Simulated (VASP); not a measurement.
# CeO2 (Fm-3m) in VASP: a series of runs

Runs on CeO2. Level: PBE. Tasks: single point.

All numbers are computed with VASP 6.6.1; they aren't measurements. Logs are shortened: lines on timing, memory, paths and dates and some standing lists are left out, and cuts for length are marked.

**1. The crystal as given**

It takes space group Fm-3m (No. 225, cubic). Conventional cell: a = 5.390 Å, b = 5.390 Å, c = 5.390 Å, α = 90.00°, β = 90.00°, γ = 90.00°. Ce (site symmetry m-3m) has 8 O at 2.33 Å as nearest neighbours. O (site symmetry -43m) has 4 Ce at 2.33 Å as nearest neighbours.

**2. Single point, PBE**

The input, INCAR:

```
PREC = Accurate ; ENCUT = 520
EDIFF = 1E-6 ; ISMEAR = 0
SIGMA = 0.05 ; LREAL = F
LASPH = T ; NELM = 80
ALGO = Normal ; ISIF = 2
LWAVE = F ; LCHARG = F
GGA = PE ; NBANDS = 19
```

The input, KPOINTS:

```
Automatic mesh
0
Gamma
  12 12 12
```

The input, POSCAR:

```
CeO2
1.0
    0.0000000000      2.6952020737      2.6952020737
    2.6952020737      0.0000000000      2.6952020737
    2.6952020737      2.6952020737      0.0000000000
Ce O
1 2
Direct
    0.0000000000      0.0000000000      0.0000000000
    0.2500000000      0.2500000000      0.2500000000
    0.7500000000      0.7500000000      0.7500000000
```

Potentials or basis: VASP PAW PBE potentials, release 64 (Ce, O).

Launch:

```
cat potpaw_PBE.64/Ce/POTCAR potpaw_PBE.64/O/POTCAR > POTCAR
mpirun -np 1 vasp_std > vasp.out
```

OUTCAR:

```text
PREC = Accurate
   ENCUT = 520
   EDIFF = 1E-6
   ISMEAR = 0
   LREAL = F
   LASPH = T
   NELM = 80
   ISIF = 2
   GGA = PE

 ion  position               nearest neighbor table
   1  0.000  0.000  0.000-   2 2.33   3 2.33   3 2.33   3 2.33   3 2.33   2 2.33   2 2.33   2 2.33

   2  0.250  0.250  0.250-   1 2.33   1 2.33   1 2.33   1 2.33
   3  0.750  0.750  0.750-   1 2.33   1 2.33   1 2.33   1 2.33

  LATTYP: Found a face centered cubic cell.
 ALAT       =     5.3904041474

  Lattice vectors:

 A1 = (   0.0000000000,   2.6952020737,   2.6952020737)
 A2 = (   2.6952020737,   0.0000000000,   2.6952020737)
 A3 = (   2.6952020737,   2.6952020737,   0.0000000000)

Analysis of symmetry for initial positions (statically):
=====================================================================
 Subroutine PRICEL returns:
 Original cell was already a primitive cell.

 Routine SETGRP: Setting up the symmetry group for a
 face centered cubic supercell.

 Subroutine GETGRP returns: Found 48 space group operations
 (whereof 48 operations were pure point group operations)
 out of a pool of 48 trial point group operations.

The static configuration has the point symmetry O_h .

Analysis of symmetry for dynamics (positions and initial velocities):
=====================================================================
 Subroutine PRICEL returns:
 Original cell was already a primitive cell.

 Routine SETGRP: Setting up the symmetry group for a
 face centered cubic supercell.

 Subroutine GETGRP returns: Found 48 space group operations
 (whereof 48 operations were pure point group operations)
 out of a pool of 48 trial point group operations.

The dynamic configuration has the point symmetry O_h .

 Subroutine INISYM returns: Found 48 space group operations
 (whereof 48 operations are pure point group operations),
 and found     1 'primitive' translations

----------------------------------------------------------------------------------------

                                     Primitive cell

  volume of cell :      39.1565

  direct lattice vectors                    reciprocal lattice vectors
     0.000000000  2.695202074  2.695202074    -0.185514847  0.185514847  0.185514847
     2.695202074  0.000000000  2.695202074     0.185514847 -0.185514847  0.185514847
     2.695202074  2.695202074  0.000000000     0.185514847  0.185514847 -0.185514847

  length of vectors
     3.811591326  3.811591326  3.811591326     0.321321140  0.321321140  0.321321140

  position of ions in fractional coordinates (direct lattice)
     0.000000000  0.000000000  0.000000000
     0.250000000  0.250000000  0.250000000
     0.750000000  0.750000000  0.750000000

  ion indices of the primitive-cell ions
   primitive index   ion index
                 1           1
                 2           2
                 3           3

----------------------------------------------------------------------------------------

 KPOINTS: Automatic mesh

Automatic generation of k-mesh.
 Grid dimensions read from file:
 generate k-points for:   12   12   12

 Generating k-lattice:

  Cartesian coordinates                     Fractional coordinates (reciprocal lattice)
    -0.015459571  0.015459571  0.015459571     0.083333333  0.000000000  0.000000000
     0.015459571 -0.015459571  0.015459571     0.000000000  0.083333333  0.000000000
     0.015459571  0.015459571 -0.015459571     0.000000000  0.000000000  0.083333333

  Length of vectors
     0.026776762  0.026776762  0.026776762

  Shift w.r.t. Gamma in fractional coordinates (k-lattice)
     0.000000000  0.000000000  0.000000000

 Subroutine IBZKPT returns following result:
 ===========================================

 Found     72 irreducible k-points:

 Following reciprocal coordinates:
            Coordinates               Weight
  0.000000  0.000000  0.000000      1.000000
  0.083333  0.000000  0.000000      8.000000
  0.166667  0.000000  0.000000      8.000000
  0.250000  0.000000  0.000000      8.000000
  0.333333  0.000000  0.000000      8.000000
  0.416667  0.000000  0.000000      8.000000
[... 16 lines left out ...]
  0.500000  0.166667  0.000000     24.000000
 -0.416667  0.166667  0.000000     24.000000
 [... further k-points ...]
   k-points           NKPTS =     72   k-points in BZ     NKDIM =     72   number of bands    NBANDS=     19
   number of dos      NEDOS =    301   number of ions     NIONS =      3
   total plane-waves  NPLWV =  21952
   dimension x,y,z NGX =    28 NGY =   28 NGZ =   28
   dimension x,y,z NGXF=    56 NGYF=   56 NGZF=   56
   ions per type =               1   2
   NGX,Y,Z   is equivalent  to a cutoff of  12.21, 12.21, 12.21 a.u.
   NGXF,Y,Z  is equivalent  to a cutoff of  24.42, 24.42, 24.42 a.u.
 SYSTEM =  unknown system
   PREC   = accura    normal or accurate (medium, high low for compatibility)
   ISTART =      0    job   : 0-new  1-cont  2-samecut
   ICHARG =      2    charge: 1-file 2-atom 10-const
   ISPIN  =      1    spin polarized calculation?
   LNONCOLLINEAR =      F non collinear calculations
   LSORBIT =      F    spin-orbit coupling
   LASPH  =      T    aspherical Exc in radial PAW
   ENCUT  =  520.0 eV  38.22 Ry    6.18 a.u.   7.09  7.09  7.09*2*pi/ulx,y,z
   NELM   =     80;   NELMIN=  2; NELMDL= -5     # of ELM steps
   EDIFF  = 0.1E-05   stopping-criterion for ELM
   LREAL  =      F    real-space projection
   EDIFFG = 0.1E-04   stopping-criterion for IOM
   NSW    =      0    number of steps for IOM
   IBRION =     -1    ionic relax: 0-MD 1-quasi-New 2-CG
   NFREE  =      0    steps in history (QN), initial steepest desc. (CG)
   ISIF   =      2    stress and relaxation
   ISYM   =      2    0-nonsym 1-usesym 2-fastsym
   POTIM  = 0.5000    time-step for ionic-motion
   TEBEG  =    0.0;   TEEND  =   0.0 temperature during run
   PSTRESS=    0.0 pullay stress
   NELECT =      24.0000    total number of electrons
   NUPDOWN=      -1.0000    fix difference up-down
   EMIN   =  10.00;   EMAX   =-10.00  energy-range for DOS
   EFERMI =   0.00;   METHOD = LEGACY
   ISMEAR =     0;   SIGMA  =   0.05  broadening in eV -4-tet -1-fermi 0-gaus
   EFERMI_NEDOS =   21; number of points for ismear=-14 and -15
   IALGO  =     38    algorithm
   IMIX   =      4    mixing-type and parameters
     AMIX     =   0.40;   BMIX     =  1.00
     AMIX_MAG =   1.60;   BMIX_MAG =  1.00
  volume/ion in A,a.u.               =      13.05        88.08
  Fermi-wavevector in a.u.,A,eV,Ry     =   1.390627  2.627904 26.311528  1.933843
  Thomas-Fermi vector in A             =   2.514544
   LORBIT       =      0    0 simple, 1 ext, 2 COOP (PROOUT), +10 PAW based schemes
   GGA     = PE    functional components
   LHFCALC =     F    Hartree Fock is set to
   AEXX    =    0.0000 exact exchange contribution
   IVDW    =     0    specifies the selected vdW correction
   LEPSILON=     F    determine dielectric tensor
   LRPA    =     F    only Hartree local field effects (RPA)
 non-spin polarized calculation
 Gauss-broadening in eV      SIGMA  =   0.05
  energy-cutoff  :      520.00
  volume of cell :       39.16
 maximum number of plane-waves:      1067
   NGX = 15   NGY = 15   NGZ = 15

 number of electron      24.0000000 magnetization

 Free energy of the ion-electron system (eV)
  ---------------------------------------------------
  ext. energy  EPLUGINS =         0.00000000
  ---------------------------------------------------
  free energy    TOTEN  =       -26.18943587 eV

  energy without entropy =      -26.18943587  energy(sigma->0) =      -26.18943587

 E-fermi :   5.7084     XC(G=0): -11.3881

 val. band max:        5.4709160561   @ k =  -0.2500   0.2500   0.0000
 cond. band min:       7.4548507829   @ k =   0.5000   0.0000   0.0000
 fundamental gap:      1.9839347267
 Fermi energy:         5.7083526426

 k-point     1 :       0.0000    0.0000    0.0000
  band No.  band energies     occupation
      1     -26.9339      2.00000
      2     -10.8930      2.00000
      3      -9.9495      2.00000
      4      -9.0653      2.00000
      5      -9.0653      2.00000
      6      -9.0653      2.00000
[... 11 lines left out ...]
     18       8.4655      0.00000
     19       8.4655      0.00000

 k-point     2 :       0.0833    0.0000    0.0000
  band No.  band energies     occupation
      1     -26.9191      2.00000
      2     -11.1663      2.00000
      3     -10.0033      2.00000
      4      -9.0833      2.00000
      5      -9.0833      2.00000
      6      -8.7886      2.00000
[... 11 lines left out ...]
     18       8.4183      0.00000
     19       8.4183      0.00000

 k-point     3 :       0.1667    0.0000    0.0000
  band No.  band energies     occupation
      1     -26.8792      2.00000
      2     -11.7019      2.00000
      3     -10.1697      2.00000
      4      -9.1319      2.00000
      5      -9.1319      2.00000
      6      -8.2134      2.00000
[... 11 lines left out ...]
     18       8.3269      0.00000
     19       8.3269      0.00000

 k-point     4 :       0.2500    0.0000    0.0000
  band No.  band energies     occupation
      1     -26.8236      2.00000
      2     -12.2413      2.00000
      3     -10.3872      2.00000
      4      -9.1965      2.00000
      5      -9.1965      2.00000
      6      -7.6037      2.00000
[... 11 lines left out ...]
     18       8.2694      0.00000
     19       8.2694      0.00000

 k-point     5 :       0.3333    0.0000    0.0000
  band No.  band energies     occupation
      1     -26.7669      2.00000
      2     -12.6827      2.00000
      3     -10.5872      2.00000
      4      -9.2594      2.00000
      5      -9.2594      2.00000
      6      -7.0828      2.00000
[... 11 lines left out ...]
     18       8.2683      0.00000
     19       8.2683      0.00000

 k-point     6 :       0.4167    0.0000    0.0000
  band No.  band energies     occupation
      1     -26.7244      2.00000
      2     -12.9701      2.00000
      3     -10.7232      2.00000
      4      -9.3043      2.00000
      5      -9.3043      2.00000
      6      -6.7320      2.00000
[... 11 lines left out ...]
     18       8.2968      0.00000
     19       8.3528      0.00000

 k-point     7 :       0.5000    0.0000    0.0000
  band No.  band energies     occupation
      1     -26.7088      2.00000
      2     -13.0698      2.00000
      3     -10.7711      2.00000
      4      -9.3205      2.00000
      5      -9.3205      2.00000
      6      -6.6082      2.00000
[... 11 lines left out ...]
     18       8.3134      0.00000
     19       8.3933      0.00000

 k-point     8 :       0.0833    0.0833    0.0000
  band No.  band energies     occupation
      1     -26.9143      2.00000
      2     -11.2434      2.00000
      3     -10.0084      2.00000
      4      -9.1118      2.00000
      5      -9.1118      2.00000
      6      -8.6785      2.00000
[... 256 lines left out ...]
 k-point    20 :       0.2500    0.1667    0.0000
  band No.  band energies     occupation
      1     -26.8189      2.00000
      2     -12.2395      2.00000
      3     -10.4284      2.00000
      4      -9.3122      2.00000
      5      -9.1418      2.00000
      6      -7.5444      2.00000
[... 11 lines left out ...]
     18       8.2238      0.00000
     19       8.2666      0.00000

 k-point    21 :       0.3333    0.1667    0.0000
  band No.  band energies     occupation
      1     -26.7675      2.00000
      2     -12.5708      2.00000
      3     -10.8573      2.00000
      4      -9.3783      2.00000
      5      -8.8853      2.00000
      6      -7.2104      2.00000
[... 11 lines left out ...]
     18       8.2288      0.00000
     19       8.2509      0.00000

 k-point    22 :       0.4167    0.1667    0.0000
  band No.  band energies     occupation
      1     -26.7201      2.00000
      2     -12.8119      2.00000
      3     -11.2480      2.00000
      4      -9.4172      2.00000
      5      -8.6555      2.00000
      6      -6.9647      2.00000
[... 11 lines left out ...]
     18       8.2167      0.00000
     19       8.3540      0.00000

 k-point    23 :       0.5000    0.1667    0.0000
  band No.  band energies     occupation
      1     -26.6901      2.00000
      2     -12.9293      2.00000
      3     -11.5192      2.00000
      4      -9.4200      2.00000
      5      -8.4974      2.00000
      6      -6.8464      2.00000
[... 11 lines left out ...]
     18       8.1982      0.00000
     19       8.4402      0.00000

 k-point    24 :      -0.4167    0.1667    0.0000
  band No.  band energies     occupation
      1     -26.6863      2.00000
      2     -12.9123      2.00000
      3     -11.6316      2.00000
      4      -9.3862      2.00000
      5      -8.4076      2.00000
      6      -6.8910      2.00000
[... 11 lines left out ...]
     18       8.1570      0.00000
     19       8.4528      0.00000

 [... further k-points ...]
[... 5 lines left out ...]
  --------------------------------------------------------------------------------------
  -------------------------------------------------------------------------------------
  Total        1.8880727      1.8880727      1.8880727      0.0000000      0.0000000     -0.0000000
  in kB       77.2547711     77.2547711     77.2547711      0.0000000      0.0000000     -0.0000000
  external PRESSURE =      77.2547711 kB  Pullay stress =       0.0000000 kB

 VOLUME and BASIS-vectors are now :
 -----------------------------------------------------------------------------
  energy-cutoff  :      520.00
  volume of cell :       39.16
      direct lattice vectors                 reciprocal lattice vectors
     0.000000000  2.695202074  2.695202074    -0.185514847  0.185514847  0.185514847
     2.695202074  0.000000000  2.695202074     0.185514847 -0.185514847  0.185514847
     2.695202074  2.695202074  0.000000000     0.185514847  0.185514847 -0.185514847

 POSITION                                       TOTAL-FORCE (eV/Angst)
 -----------------------------------------------------------------------------------
      0.00000      0.00000      0.00000         0.000000     -0.000000     -0.000000
      1.34760      1.34760      1.34760        -0.000000     -0.000000     -0.000000
      4.04280      4.04280      4.04280         0.000000      0.000000      0.000000
 -----------------------------------------------------------------------------------
    total drift:                                0.000000      0.000000      0.000000

  FREE ENERGIE OF THE ION-ELECTRON SYSTEM (eV)
  ---------------------------------------------------
  free  energy   TOTEN  =       -26.1894358740 eV

  energy  without entropy=      -26.1894358740  energy(sigma->0) =      -26.18943587
```

It took 60 s on 1 thread of Intel Xeon Platinum 8375C at 2.90GHz (Ice Lake), shared host; peak memory 0.21 GiB.

Results:

```
Free energy            : -26.1894 eV
Pressure               : 7.7 GPa
Band gap on the k mesh : 1.98 eV, indirect (least direct gap 2.09 eV)
```

Caveat: spin-orbit coupling is left out, which moves the levels of the heavy elements; without U or exact exchange the f levels are misplaced, which can shift volumes.

**3. Single point, PBE**

This run uses another cell than the first one, of 13.32 Å³/atom, 1.021 times its volume.

The input, INCAR:

```
  PREC = Accurate
  ENCUT = 520
  EDIFF = 1E-6
  ISMEAR = 0
  SIGMA = 0.05
  LREAL = F
  LASPH = T
  NELM = 100
  ALGO = Normal
  ISIF = 2
  LWAVE = F
  LCHARG = F
  GGA = PE
  NBANDS = 19
```

KPOINTS is that of step 2.

The input, POSCAR:

```
CeO2
1.0
    0.0000000000      2.7137902616      2.7137902616
    2.7137902616      0.0000000000      2.7137902616
    2.7137902616      2.7137902616      0.0000000000
Ce O
1 2
Direct
    0.0000000000      0.0000000000      0.0000000000
    0.2500000000      0.2500000000      0.2500000000
    0.7500000000      0.7500000000      0.7500000000
```

Potentials or basis: VASP PAW PBE potentials, release 64 (Ce, O).

Launch:

```
cat potpaw_PBE.64/Ce/POTCAR potpaw_PBE.64/O/POTCAR > POTCAR
mpirun -np 1 vasp_std > vasp.out
```

Wall time 78 s (1 thread of Intel Xeon Platinum 8375C at 2.90GHz (Ice Lake), shared host); peak memory 0.22 GiB.

Results (log left out):

| Quantity | Value |
| --- | --- |
| Free energy | -26.2197 eV |
| Pressure | 3.7 GPa |
| Band gap on the k mesh | 1.92 eV, indirect (least direct gap 2.03 eV) |

Levels at points of the mesh, in eV from the valence-band top:
| k point | band 8 | band 9 | band 10 | band 11 | band 12 | band 13 | band 14 | band 15 | band 16 | band 17 |
| --- | --- | --- | --- | --- | --- | --- | --- | --- | --- | --- |
| (0.00, 0.00, 0.00) | -3.82 | -3.82 | -0.60 | -0.60 | -0.60 | 2.24 | 2.24 | 2.24 | 2.49 | 2.90 |
| (0.50, 0.00, 0.00) | -2.95 | -1.26 | -1.20 | -0.79 | -0.79 | 1.92 | 2.10 | 2.10 | 2.25 | 2.75 |
| (0.50, 0.50, 0.00) | -1.19 | -1.19 | -0.78 | -0.78 | -0.61 | 1.96 | 2.06 | 2.06 | 2.22 | 2.56 |

Caveat: spin-orbit coupling is left out, which moves the levels of the heavy elements; without U or exact exchange the f levels are misplaced, which can shift volumes. A k mesh can miss the band edges.
